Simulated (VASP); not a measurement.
## TlCoF3 under changes of volume

One of the cells (15.117 Å³/atom); the others are scaled copies at fixed shape and fractional positions:

```xyz
5
Lattice="4.2281 0.0000 0.0000 0.0000 4.2281 0.0000 0.0000 0.0000 4.2281" Properties=species:S:1:pos:R:3 pbc="T T T"
Tl    0.0000    0.0000    0.0000
Co    2.1141    2.1141    2.1141
F     2.1141    2.1141    0.0000
F     2.1141    0.0000    2.1141
F     0.0000    2.1141    2.1141
```

The cell comes from a database or a generator and needn't be the stable form of this composition.

```yaml
Program: VASP 6.6.1
Functional: PBE
Potentials_or_basis: VASP PAW PBE potentials, release 64 (Tl_d, Co, F)
Cutoff: 520 eV
k_mesh: 6 × 6 × 6
Occupations: fermi-dirac, width 0.05 eV
Spin: collinear spin, ferromagnetic start
Starting_moments: "[0.0, 2.0, 0.0, 0.0, 0.0] μB"
```

```tsv
volume (Å³/atom)	energy over the lowest point (meV/atom)	pressure (GPa)
13.932	8.33	3.8
14.228	2.58	2.0
14.525	0.00	0.3
15.117	3.19	-2.4
15.414	?	?
15.710	15.43	-4.6
```

Question: What does the run at 15.414 Å³/atom give?

Answer: Energy over the lowest point 8.28 meV/atom; pressure -3.6 GPa.

Worked out: A Birch-Murnaghan fit of order 3 (a polynomial in V^(-2/3)) to the other rows has its minimum at 14.64 Å³/atom with B0 = V·E''(V) = 73 GPa and B' = 4.9. It gives 8.31 meV/atom at 15.414 Å³/atom, against the run's 8.28, and -dE/dV = -3.3 GPa, against -3.6.

Energies are extrapolated to zero smearing.

Caveats: a cell with one magnetic atom can't hold antiferromagnetic order, which such compounds often take.

Cost: 6 timed runs behind this (PBE equation of state; inputs of 5 atoms) needed 47 to 58 s of wall time each (median 54 s), on one MPI rank of AMD EPYC 9R45 (Zen 5). Launch command: `mpirun -np 1 vasp_std > vasp.out`. The hosts were shared, so the times are rough.
